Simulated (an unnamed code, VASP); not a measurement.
**Cross-check of BaBrF between VASP and the unnamed code**

One calculation is typed for both programs; each brings its own data sets and cutoff. How far apart do they land?

Method: plane waves, with VASP 6.6.1 beside it; band structure at LDA, band structure at PBE and band structure at r2SCAN, in the unnamed code.

### 1. Set-up

It takes space group P4/nmm (No. 129, tetragonal). Conventional cell: a = 4.508 Å, b = 4.508 Å, c = 7.441 Å, α = 90.00°, β = 90.00°, γ = 90.00°. Nearest to Ba lie 4 F at 2.67 Å and 6 Br at 3.40 to 4.03 Å. Nearest to Br lie 6 Ba at 3.40 to 4.03 Å and 4 F at 3.45 Å. Nearest to F lie 4 Ba at 2.67 Å. Farther neighbours and most contacts between anions are not listed.

Coordinates:

```xyz
6
Lattice="4.5080 0.0000 0.0000 0.0000 4.5080 0.0000 0.0000 0.0000 7.4410" Properties=species:S:1:pos:R:3 pbc="T T T"
Ba    0.0000    2.2540    6.0190
Ba    2.2540    0.0000    1.4220
Br    0.0000    2.2540    2.6066
Br    2.2540    0.0000    4.8344
F     2.2540    2.2540    0.0000
F     0.0000    0.0000    0.0000
```

### 2. VASP: band structure, LDA

The same path points are solved in both programs, so levels can be compared one by one.

Lines of VASP's logs that name or quote its potential files are left out.

File INCAR:

```
SYSTEM = BaBrF
PREC = Accurate
ENCUT = 460
EDIFF = 1E-06
NELM = 100
ISMEAR = 0
SIGMA = 0.03
LREAL = .FALSE.
ALGO = Normal
GGA = CA
NBANDS = 40
LORBIT = 11
LWAVE = .FALSE.
LCHARG = .FALSE.
KPAR = 4
```

File POSCAR:

```
BaBrF
1.0
    4.5080000000      0.0000000000      0.0000000000
    0.0000000000      4.5080000000      0.0000000000
    0.0000000000      0.0000000000      7.4410000000
Ba Br F
2 2 2
Direct
    0.0000000000      0.5000000000      0.8089000000
    0.5000000000      0.0000000000      0.1911000000
    0.0000000000      0.5000000000      0.3503000000
    0.5000000000      0.0000000000      0.6497000000
    0.5000000000      0.5000000000      0.0000000000
    0.0000000000      0.0000000000      0.0000000000
```

File KPOINTS:

```
Automatic mesh
0
Gamma
6 6 4
0 0 0
```

File KPOINTS_OPT:

```
Line mode
8
Line-mode
Reciprocal
  0.00000000   0.00000000   0.00000000 GAMMA
  0.00000000   0.50000000   0.00000000 X

  0.00000000   0.50000000   0.00000000 X
  0.50000000   0.50000000   0.00000000 M

  0.50000000   0.50000000   0.00000000 M
  0.00000000   0.00000000   0.00000000 GAMMA

  0.00000000   0.00000000   0.00000000 GAMMA
  0.00000000   0.00000000   0.50000000 Z

  0.00000000   0.00000000   0.50000000 Z
  0.00000000   0.50000000   0.50000000 R

  0.00000000   0.50000000   0.50000000 R
  0.50000000   0.50000000   0.50000000 A

  0.50000000   0.50000000   0.50000000 A
  0.00000000   0.00000000   0.50000000 Z

  0.00000000   0.50000000   0.00000000 X
  0.00000000   0.50000000   0.50000000 R

  0.50000000   0.50000000   0.00000000 M
  0.50000000   0.50000000   0.50000000 A
```

The projector-augmented-wave data sets are Ba_sv, Br and F (LDA family, release 64).

Command:

```
$ mpirun -np 4 vasp_std
```

Numbers of over 12 decimals in the logs are rounded to 6 here.

Output:

```text
[banner, memory and clock lines left out]
running    4 mpi-ranks, on    1 nodes
 distrk:  each k-point on    1 cores,    4 groups
 distr:  one band on    1 cores,    1 groups

 POSCAR found type information on POSCAR BaBrF
 POSCAR found :  3 types and       6 ions
 LDA part: xc-table for (Slater(with rela. corr.)+CA(PZ))
 , standard interpolation
 POSCAR, INCAR and KPOINTS ok, starting setup
 FFT: planning ... GRIDC
 FFT: planning ... GRID_SOFT
 FFT: planning ... GRID
 WAVECAR not read
 entering main loop
       N       E                     dE             d eps       ncg     rms          rms(c)
DAV:   1     0.282607437738E+03    0.28261E+03   -0.20098E+04  2400   0.971E+02
DAV:   2    -0.154970652187E+02   -0.29810E+03   -0.28379E+03  3256   0.223E+02
DAV:   3    -0.339096306648E+02   -0.18413E+02   -0.18268E+02  3024   0.566E+01
DAV:   4    -0.343232391883E+02   -0.41361E+00   -0.41284E+00  3576   0.722E+00
DAV:   5    -0.343261230259E+02   -0.28838E-02   -0.28838E-02  3000   0.550E-01    0.928E+00
DAV:   6    -0.324238633001E+02    0.19023E+01   -0.57681E+00  2560   0.134E+01    0.492E+00
DAV:   7    -0.323511770450E+02    0.72686E-01   -0.47875E-01  2864   0.298E+00    0.267E+00
DAV:   8    -0.322891041445E+02    0.62073E-01   -0.97745E-02  2664   0.167E+00    0.450E-01
DAV:   9    -0.322858453663E+02    0.32588E-02   -0.14648E-02  3288   0.664E-01    0.157E-01
DAV:  10    -0.322859951946E+02   -0.14983E-03   -0.30377E-03  2720   0.252E-01    0.646E-02
DAV:  11    -0.322859751141E+02    0.20080E-04   -0.26568E-04  3088   0.850E-02    0.333E-02
DAV:  12    -0.322859693734E+02    0.57407E-05   -0.64342E-05  2800   0.379E-02    0.847E-03
DAV:  13    -0.322859686201E+02    0.75332E-06   -0.40758E-06  3096   0.119E-02
   1 F= -.32285969E+02 E0= -.32285969E+02  d E =-.455643E-13
 Start KPOINTS_OPT (optional k-point list driver)
k-point batch [1-30\72]
       N       E                     dE             ncg
DAV:   1    -0.250440551579E+04   -0.24107E+05     2400
DAV:   2    -0.112592042558E+05   -0.87548E+04     3336
DAV:   3    -0.117833904645E+05   -0.52419E+03     3056
DAV:   4    -0.117943589789E+05   -0.10969E+02     3616
DAV:   5    -0.117944090592E+05   -0.50080E-01     3016
DAV:   6    -0.117944103884E+05   -0.13292E-02     3400
DAV:   7    -0.117944103996E+05   -0.11145E-04     2616
DAV:   8    -0.117944104000E+05   -0.43444E-06     2104
[...]
k-point batch [61-72\72]
       N       E                     dE             ncg
DAV:   1     0.182838175954E+05   -0.16379E+05      960
DAV:   2     0.147810352408E+05   -0.35028E+04     1400
DAV:   3     0.145834221104E+05   -0.19761E+03     1216
DAV:   4     0.145795836465E+05   -0.38385E+01     1408
DAV:   5     0.145795541517E+05   -0.29495E-01     1208
DAV:   6     0.145795529288E+05   -0.12229E-02     1328
DAV:   7     0.145795529220E+05   -0.68489E-05     1064
DAV:   8     0.145795529217E+05   -0.22593E-06      888
```

OUTCAR, selected parts (step 2):

```text
ion  position               nearest neighbor table
   1  0.000  0.500  0.809-   5 2.67   6 2.67   6 2.67   5 2.67   4 3.40   4 3.40   4 3.40   4 3.40
                             3 3.41   2 4.27   2 4.27   2 4.27   2 4.27
   2  0.500  0.000  0.191-   5 2.67   6 2.67   5 2.67   6 2.67   3 3.40   3 3.40   3 3.40   3 3.40
                             4 3.41   1 4.27   1 4.27   1 4.27   1 4.27
   3  0.000  0.500  0.350-   2 3.40   2 3.40   2 3.40   2 3.40   1 3.41
   4  0.500  0.000  0.650-   1 3.40   1 3.40   1 3.40   1 3.40   2 3.41
   5  0.500  0.500  0.000-   1 2.67   2 2.67   2 2.67   1 2.67
   6  0.000  0.000  0.000-   1 2.67   2 2.67   1 2.67   2 2.67

  LATTYP: Found a simple tetragonal cell.
 ALAT       =     4.5080000000
 C/A-ratio  =     1.6506211180

 Subroutine GETGRP returns: Found 16 space group operations
 (whereof  8 operations were pure point group operations)

The static configuration has the point symmetry D_2d.
 The point group associated with its full space group is D_4h.

 Found     30 irreducible k-points:

   k-points           NKPTS =     30   k-points in BZ     NKDIM =     30   number of bands    NBANDS=     40

   dimension x,y,z NGX =    32 NGY =   32 NGZ =   54
   dimension x,y,z NGXF=    64 NGYF=   64 NGZF=  108

   ENCUT  =  460.0 eV  33.81 Ry    5.81 a.u.   7.88  7.88 13.01*2*pi/ulx,y,z

   NELECT =      48.0000    total number of electrons

 k-points in reciprocal lattice and weights: Automatic mesh
   0.00000000  0.00000000  0.00000000       0.007
   0.16666667  0.00000000  0.00000000       0.028
   0.33333333  0.00000000  0.00000000       0.028
   0.50000000  0.00000000  0.00000000       0.014
   0.16666667  0.16666667  0.00000000       0.028
   0.33333333  0.16666667  0.00000000       0.056
   0.50000000  0.16666667  0.00000000       0.028
   0.33333333  0.33333333  0.00000000       0.028
   0.50000000  0.33333333  0.00000000       0.028
[...]
0.50000000  0.33333333  0.50000000       0.028
   0.50000000  0.50000000  0.50000000       0.007

 average (electrostatic) potential at core
       1 -36.2497       2 -36.2497       3 -69.2205       4 -69.2205       5 -77.0465
       6 -77.0465

 E-fermi :   0.1984

 k-point     1 :       0.0000    0.0000    0.0000
  band No.  band energies     occupation
    ...
     20      -0.7622      2.00000
     21      -0.7622      2.00000
     22      -0.0006      2.00000
     23       0.0565      2.00000
     24       0.0565      2.00000
     25       4.6839      0.00000
     26       5.0837      0.00000
     27       5.9230      0.00000
     28       6.3244      0.00000
     29       6.3616      0.00000
    ...

 k-point     2 :       0.1667    0.0000    0.0000
  band No.  band energies     occupation
    ...
     20      -0.8678      2.00000
     21      -0.7820      2.00000
     22      -0.2550      2.00000
     23      -0.0782      2.00000
     24      -0.0252      2.00000
     25       5.1545      0.00000
     26       5.6428      0.00000
     27       5.9561      0.00000
     28       6.4462      0.00000
     29       6.6271      0.00000
    ...

 k-point     3 :       0.3333    0.0000    0.0000
  band No.  band energies     occupation
    ...
     20      -1.0393      2.00000
     21      -0.7752      2.00000
     22      -0.4770      2.00000
     23      -0.3702      2.00000
     24      -0.1167      2.00000
     25       5.8977      0.00000
     26       5.9832      0.00000
     27       6.1698      0.00000
     28       6.3441      0.00000
     29       6.3811      0.00000
    ...

  Total       -2.8916796     -2.8916796     -2.7833100      0.0000000     -0.0000000      0.0000000
  in kB      -30.6380865    -30.6380865    -29.4898829      0.0000000     -0.0000000      0.0000000
  external PRESSURE =     -30.2553520 kB  Pullay stress =       0.0000000 kB

  energy-cutoff  :      460.00
  volume of cell :      151.22
      direct lattice vectors                 reciprocal lattice vectors
     4.508000000  0.000000000  0.000000000     0.221827862  0.000000000  0.000000000
     0.000000000  4.508000000  0.000000000     0.000000000  0.221827862  0.000000000
     0.000000000  0.000000000  7.441000000     0.000000000  0.000000000  0.134390539

 POSITION                                       TOTAL-FORCE (eV/Angst)
 -----------------------------------------------------------------------------------
      0.00000      2.25400      6.01902         0.000000      0.000000      0.088174
      2.25400      0.00000      1.42198        -0.000000      0.000000     -0.088174
      0.00000      2.25400      2.60658        -0.000000      0.000000     -0.021984
      2.25400      0.00000      4.83442         0.000000      0.000000      0.021984
      2.25400      2.25400      0.00000         0.000000      0.000000      0.000000
      0.00000      0.00000      0.00000         0.000000     -0.000000      0.000000
 -----------------------------------------------------------------------------------
    total drift:                                0.000000     -0.000000     -0.000000

  FREE ENERGIE OF THE ION-ELECTRON SYSTEM (eV)
  ---------------------------------------------------
  free  energy   TOTEN  =       -32.2859686201 eV

  energy  without entropy=      -32.2859686201  energy(sigma->0) =      -32.28596862

 total charge
# of ion       s       p       d       tot
------------------------------------------
    1        1.996   5.614   0.236   7.846
    2        1.996   5.614   0.236   7.846
    3        1.603   3.280   0.004   4.887
    4        1.603   3.280   0.004   4.887
    5        1.737   4.338   0.000   6.075
    6        1.737   4.338   0.000   6.075
--------------------------------------------------
tot         10.672  26.465   0.480  37.617

[... 3 further parts left out ...]
```

Harder data sets than Ba_sv exist (the GW ones), and pressures, volumes and forces can shift noticeably with them.

### 3. The unnamed code: band structure, LDA

The unnamed code runs on its default PAW (the set named soft_2) files.

The same cell, functional (in two slightly different forms), mesh and smearing now go to the unnamed code, which takes its cutoff from its data sets.

File input.yaml:

```yaml
crystal:
  lattice:
    - [4.508, 0.0, 0.0]
    - [0.0, 4.508, 0.0]
    - [0.0, 0.0, 7.441]
  atoms:
    - { symbol: Ba, position: [0.0, 0.5, 0.8089] }
    - { symbol: Ba, position: [0.5, 0.0, 0.1911] }
    - { symbol: Br, position: [0.0, 0.5, 0.3503] }
    - { symbol: Br, position: [0.5, 0.0, 0.6497] }
    - { symbol: F, position: [0.5, 0.5, 0.0] }
    - { symbol: F, position: [0.0, 0.0, 0.0] }
hamiltonian:
  xc: lda
  pseudopotentials: { kind: paw }
kpoints:
  mp_grid: { grid: [6, 6, 4] }
  band_path:
    path:
      - [0.0, 0.0, 0.0]
      - [0.0, 0.14286, 0.0]
      - [0.0, 0.28571, 0.0]
      - [0.0, 0.5, 0.0]
      - [0.07143, 0.5, 0.0]
      - [0.28571, 0.5, 0.0]
      - [0.42857, 0.5, 0.0]
      - [0.42857, 0.42857, 0.0]
      - [0.28571, 0.28571, 0.0]
      - [0.07143, 0.07143, 0.0]
      - [0.0, 0.0, 0.0]
      - [0.0, 0.0, 0.14286]
      - [0.0, 0.0, 0.35714]
      - [0.0, 0.0, 0.5]
      - [0.0, 0.14286, 0.5]
      - [0.0, 0.28571, 0.5]
      - [0.0, 0.5, 0.5]
      - [0.07143, 0.5, 0.5]
      - [0.28571, 0.5, 0.5]
      - [0.42857, 0.5, 0.5]
      - [0.5, 0.5, 0.5]
      - [0.28571, 0.28571, 0.5]
      - [0.14286, 0.14286, 0.5]
      - [0.0, 0.5, 0.0]
      - [0.0, 0.5, 0.14286]
      - [0.0, 0.5, 0.35714]
      - [0.0, 0.5, 0.5]
      - [0.5, 0.5, 0.14286]
      - [0.5, 0.5, 0.28571]
      - [0.5, 0.5, 0.5]
    npoints: 1
scf:
  occupations: { method: gaussian, width: 0.03 }
  n_extra_bands: 9
output:
  forces: true
  stress: true
  eigenvalues: true
  write_density: true
  write_potential: true
  elf: true
  volumetric_format: npy
```

Command:

```
$ dft run input.yaml --threads 4 --pin off --max-ram 9216MiB --backend cpu --events-out ev --progress --plain --runs-dir out
```

Output:

```text
scf.n_extra_bands = 9 over 24 filled bands (N_el = 48.0): the run solves 33 bands
Engine: dft, aarch64-unknown-linux-gnu
Pseudopotentials: kind: paw
Pseudopotential: Ba, paw, valence charge 10, recommended cutoff 420 eV (normal), Ba.paw
Pseudopotential: Br, paw, valence charge 7, recommended cutoff 420 eV (normal), Br.paw
Pseudopotential: F, paw, valence charge 7, recommended cutoff 420 eV (normal), F.paw
Functional definition: SPW92
  exchange = slater_x
  correlation = pw_c
Crystal: 6 atoms, lattice volume = 151.216 Å³
Basis set: ecut = 420 eV, 2977 PW (Γ)
Bands: 33, of which v1, the nominal top of the filled ones, is band 24 counted from 1 (23 counted from 0)
Symmetry: 16 space group operations
Space group: P4/nmm (ITA 129), of the structure as read, at distance tolerance 5.3e-5 Å
k-points: 30 of 144
Non-local potential: Ba, projectors of the file, l = 0: 3, l = 1: 2, l = 2: 2, l = 3: 2
Non-local potential: Br, projectors of the file, l = 0: 2, l = 1: 2, l = 2: 2
Non-local potential: F, projectors of the file, l = 0: 2, l = 1: 2, l = 2: 1
PAW form: soft (Blöchl's): semilocal exchange-correlation on the pseudo side does not see the compensation charge
PAW frozen core: Ba, regenerated for the run's functional, and the local potential with it (the file was generated under x = pbe(κ = 0.804, μ = 0.219515), c = pbe(β = 0.066725))
PAW frozen core: Br, regenerated for the run's functional, and the local potential with it (the file was generated under x = pbe(κ = 0.804, μ = 0.219515), c = pbe(β = 0.066725))
PAW frozen core: F, regenerated for the run's functional, and the local potential with it (the file was generated under x = pbe(κ = 0.804, μ = 0.219515), c = pbe(β = 0.066725))
PAW one-centre angular grid: Ba, 194 points (default); XC on 64 Gauss nodes
PAW one-centre angular grid: Br, 110 points (default); XC on 64 Gauss nodes
PAW one-centre angular grid: F, 110 points (default); XC on 64 Gauss nodes
Initial density: superposition of atomic densities (neutral atoms: chi_scale 0, normalization atom), corrected by the library's trained network
Initial wavefunctions: pseudopotential atomic-orbital guess
Functional: x = slater, c = lda
SCF iter   1: F=—  HF=-18547.833147 eV  |F-HF|=—  |Δ(HF+E_count)|=         —  Δρ=1.03e-2  dr2=1.16e-1  ethr=1.77e-3  ⟨swp⟩=9.9  Hψ=5979  notcnv=0  defer=3
preconditioner: auto → Resta (q_TF=auto, 2.253 Å⁻¹)  ε∞=3.5  [insulator: Δε(μ)=4.577 eV  Ē_g=12.170 eV  σ=0.030 eV  W_gap=1.00  n_scr=36 (ndim 8)  ℏωp=19.1 eV  f_vac=0.003  D(μ)=0.00/eV (n_scr^D=0)  ε∞_Penn≈3.5]
SCF iter   2: F=—  HF=-18547.801396 eV  |F-HF|=—  |Δ(HF+E_count)|=   3.18e-2  Δρ=3.66e-3  dr2=1.04e-2  ethr=2.41e-4  ⟨swp⟩=2.8  Hψ=2110  notcnv=0  defer=101
SCF iter   3: F=—  HF=-18547.799362 eV  |F-HF|=—  |Δ(HF+E_count)|=   2.03e-3  Δρ=1.56e-3  dr2=3.04e-3  ethr=2.16e-5  ⟨swp⟩=2.0  Hψ=1699  notcnv=0  defer=101
SCF iter   4: F=—  HF=-18547.798857 eV  |F-HF|=—  |Δ(HF+E_count)|=   5.05e-4  Δρ=5.41e-4  dr2=2.24e-4  ethr=6.34e-6  ⟨swp⟩=2.2  Hψ=1133  notcnv=0  defer=101
SCF iter   5: F=—  HF=-18547.798826 eV  |F-HF|=—  |Δ(HF+E_count)|=   3.05e-5  Δρ=8.83e-5  dr2=1.00e-5  ethr=4.67e-7  ⟨swp⟩=2.7  Hψ=1521  notcnv=0  defer=101
SCF iter   6: F=—  HF=-18547.798825 eV  |F-HF|=—  |Δ(HF+E_count)|=   1.05e-6  Δρ=1.30e-5  dr2=2.75e-7  ethr=2.09e-8  ⟨swp⟩=2.0  Hψ=1217  notcnv=0  defer=101
SCF iter   7: F=-18547.798826 eV  HF=-18547.798826 eV  |F-HF|=7.93e-10  |Δ(HF+E_count)|=   1.09e-7  Δρ=1.69e-6  dr2=5.32e-9  ethr=2.08e-10  ⟨swp⟩=15.5  Hψ=8328  notcnv=0
SCF 1 converged in 7 iterations: F = -18547.798826 eV  dr2 = 5.32e-9
  greatest PAW one-centre occupation: 0.955 electrons in one spin orbital (limit 2), on the Ba atom at site 1 (counted from 0), in its partial waves of l = 0
NSCF: frozen V_eff on 30 k-points
SCF converged after 7 iterations
Free energy (F): -18547.798826 eV
Harris-Foulkes:  -18547.798826 eV  (|F-HF|=7.93e-10)
Internal energy: -18547.798826 eV  (E = F + TS)
E sigma→0 (E₀):  -18547.798826 eV
Fermi energy:    6.890993 eV
--- Per-component energies (eV) ---
  E_band       = -176.935119
  E_kinetic    = 1016.483282
  E_local      = -2545.096078  (includes V_loc(G=0)·N_el)
  E_nonlocal   = 414.459783
  E_hartree    = 929.705669
  E_xc         = -1015.281564
  E_vxc        = -687.244910  (∫ρ·V_xc dr)
  E_paw        = -14811.141016  (= ΣΔE_a)
  E_vpaw       = -234.954647  (= ΣTr[D̂ρ^β])
  E_aug_tail   = 0.004039  (compensation charges beyond the density's cutoff)
  E_ewald      = -2538.137498
  E_core_change = 1.204557  (= ΣΔE_core)
  E_smearing   = -0.000000  (= −TS)
  E_closure    = -0.000000  (closes the sum)
  Σ components = -18547.798826   (vs F -18547.798826, Δ=0.00e0)
--- Forces (eV/Å), atoms counted from 1 ---
  atom   1  Ba     0.00000000     0.00000000     0.20253878
  atom   2  Ba    -0.00000000     0.00000000    -0.20253878
  atom   3  Br    -0.00000000     0.00000000    -0.03596853
  atom   4  Br     0.00000000     0.00000000     0.03596853
  atom   5  F     -0.00000000     0.00000000     0.00000000
  atom   6  F      0.00000000     0.00000000    -0.00000000
  max |Σ_I F_I| component: 2.08e-17 eV/Å
--- Stress (GPa, compression-positive) ---
       -3.490608       0.000000      -0.000000
        0.000000      -3.490608       0.000000
       -0.000000       0.000000      -3.208909
  P = ⅓ Tr σ = -3.3967 GPa (-33.967 kbar)
--- Band table (eV; the first three rows and the last of 30) ---
  k-point 0: bands = [... 20 lower, 3.7625, 4.5248, 4.5782, 4.5782, 9.2036, 9.6083, 10.4912, 10.7954, ... 5 higher]
  k-point 1: bands = [... 20 lower, 3.8105, 4.2713, 4.5485, 4.5485, 9.3823, 10.0480, 10.4790, 10.9305, ... 5 higher]
  k-point 2: bands = [... 20 lower, 3.8624, 3.9797, 4.5144, 4.5144, 9.8253, 9.9150, 10.6233, 11.0620, ... 5 higher]
  k-point 29: bands = [... 20 lower, 3.9440, 3.9440, 4.2592, 4.2592, 11.3109, 11.3109, 11.5340, 11.5340, ... 5 higher]
```

Elapsed: 4.4 s, on 4 threads of Arm Neoverse V1, shared host; peak memory 0.57 GiB.

In the SCF lines HF is the Harris–Foulkes energy and dr2 the Hartree energy of the density residual, in eV; the loop may stop once dr2 is under the threshold and the program's other checks hold. Hψ counts applications of the Hamiltonian.

### 4. Differences

Known differences besides the PAW data sets themselves: the two LDA forms differ slightly; the cutoff is 420 eV in the unnamed code and 460 eV in VASP; the unnamed code makes its cores anew for this functional, VASP keeps those of its LDA data sets. Total energies have different zeros and are not compared.

The two programs side by side:

```csv
quantity,unnamed code,VASP,difference
pressure (GPa),-3.40,-3.03,-0.37
gap over the path points (eV),4.625,4.627,-0.002
```

Forces (eV/Å; atoms numbered as in POSCAR):

```
atom       unnamed x, y, z          VASP x, y, z
 Ba1   0.000, 0.000, 0.203   0.000, 0.000, 0.088
 Ba2  0.000, 0.000, -0.203  0.000, 0.000, -0.088
 Br3  0.000, 0.000, -0.036  0.000, 0.000, -0.022
 Br4   0.000, 0.000, 0.036   0.000, 0.000, 0.022
  F5   0.000, 0.000, 0.000   0.000, 0.000, 0.000
  F6   0.000, 0.000, 0.000   0.000, 0.000, 0.000
```

Levels at points of the path, from each program's valence-band top (eV; 4 filled, then empty):

```
k (reciprocal lattice)                                 unnamed                                    VASP
     0.000 0.000 0.000    -0.82 -0.05 0.00 0.00 4.62 5.03 5.91    -0.82 -0.06 0.00 0.00 4.63 5.03 5.87
     0.000 0.143 0.000  -0.83 -0.24 -0.10 -0.07 4.97 5.46 5.94  -0.83 -0.24 -0.10 -0.07 4.98 5.46 5.89
     0.000 0.286 0.000  -0.84 -0.54 -0.34 -0.14 5.83 5.96 6.08  -0.84 -0.54 -0.34 -0.14 5.86 5.92 6.06
     0.000 0.500 0.000  -0.69 -0.69 -0.34 -0.34 5.70 5.70 6.18  -0.69 -0.69 -0.34 -0.34 5.66 5.66 6.16
     0.071 0.500 0.000  -0.66 -0.66 -0.34 -0.34 5.72 5.72 6.17  -0.66 -0.66 -0.34 -0.34 5.68 5.68 6.15
     0.286 0.500 0.000  -0.58 -0.58 -0.33 -0.33 5.98 5.98 6.26  -0.58 -0.58 -0.33 -0.33 5.94 5.94 6.24
     0.429 0.500 0.000  -0.67 -0.67 -0.32 -0.32 6.06 6.06 6.57  -0.67 -0.67 -0.33 -0.33 6.03 6.03 6.55
     0.429 0.429 0.000  -0.68 -0.63 -0.33 -0.31 6.01 6.09 6.40  -0.68 -0.63 -0.34 -0.32 5.98 6.06 6.37
     0.286 0.286 0.000  -0.69 -0.56 -0.30 -0.20 5.89 6.01 6.08  -0.69 -0.56 -0.29 -0.20 5.86 5.97 6.04
     0.071 0.071 0.000  -0.82 -0.17 -0.06 -0.02 4.80 5.25 5.93  -0.82 -0.17 -0.07 -0.02 4.81 5.24 5.88
```

The forces differ by 38 meV/Å r.m.s., which is 126.8 % of the r.m.s. force of 0.03 eV/Å (both taken over all components). Among the levels compared (up to four filled and three empty ones at each point), filled levels agree within 11 meV and empty ones within 91 meV. The unnamed code's pressure holds a Pulay correction of 0.24 GPa; VASP's holds none.

(Continued in part 2 of 2.)

[Lines on the potential files, build, host, timing and source positions are cut from VASP's logs without a mark.]

[Logs are printed without paths, hosts, clocks, repeated set-up lines and the standing remarks that a program may print on its own settings, such as how far it seeks lower states.]

[Hosts, paths, dates, database ids (printed as entryN), source tags and the programs' standing remarks are cut or masked in the printed files.]
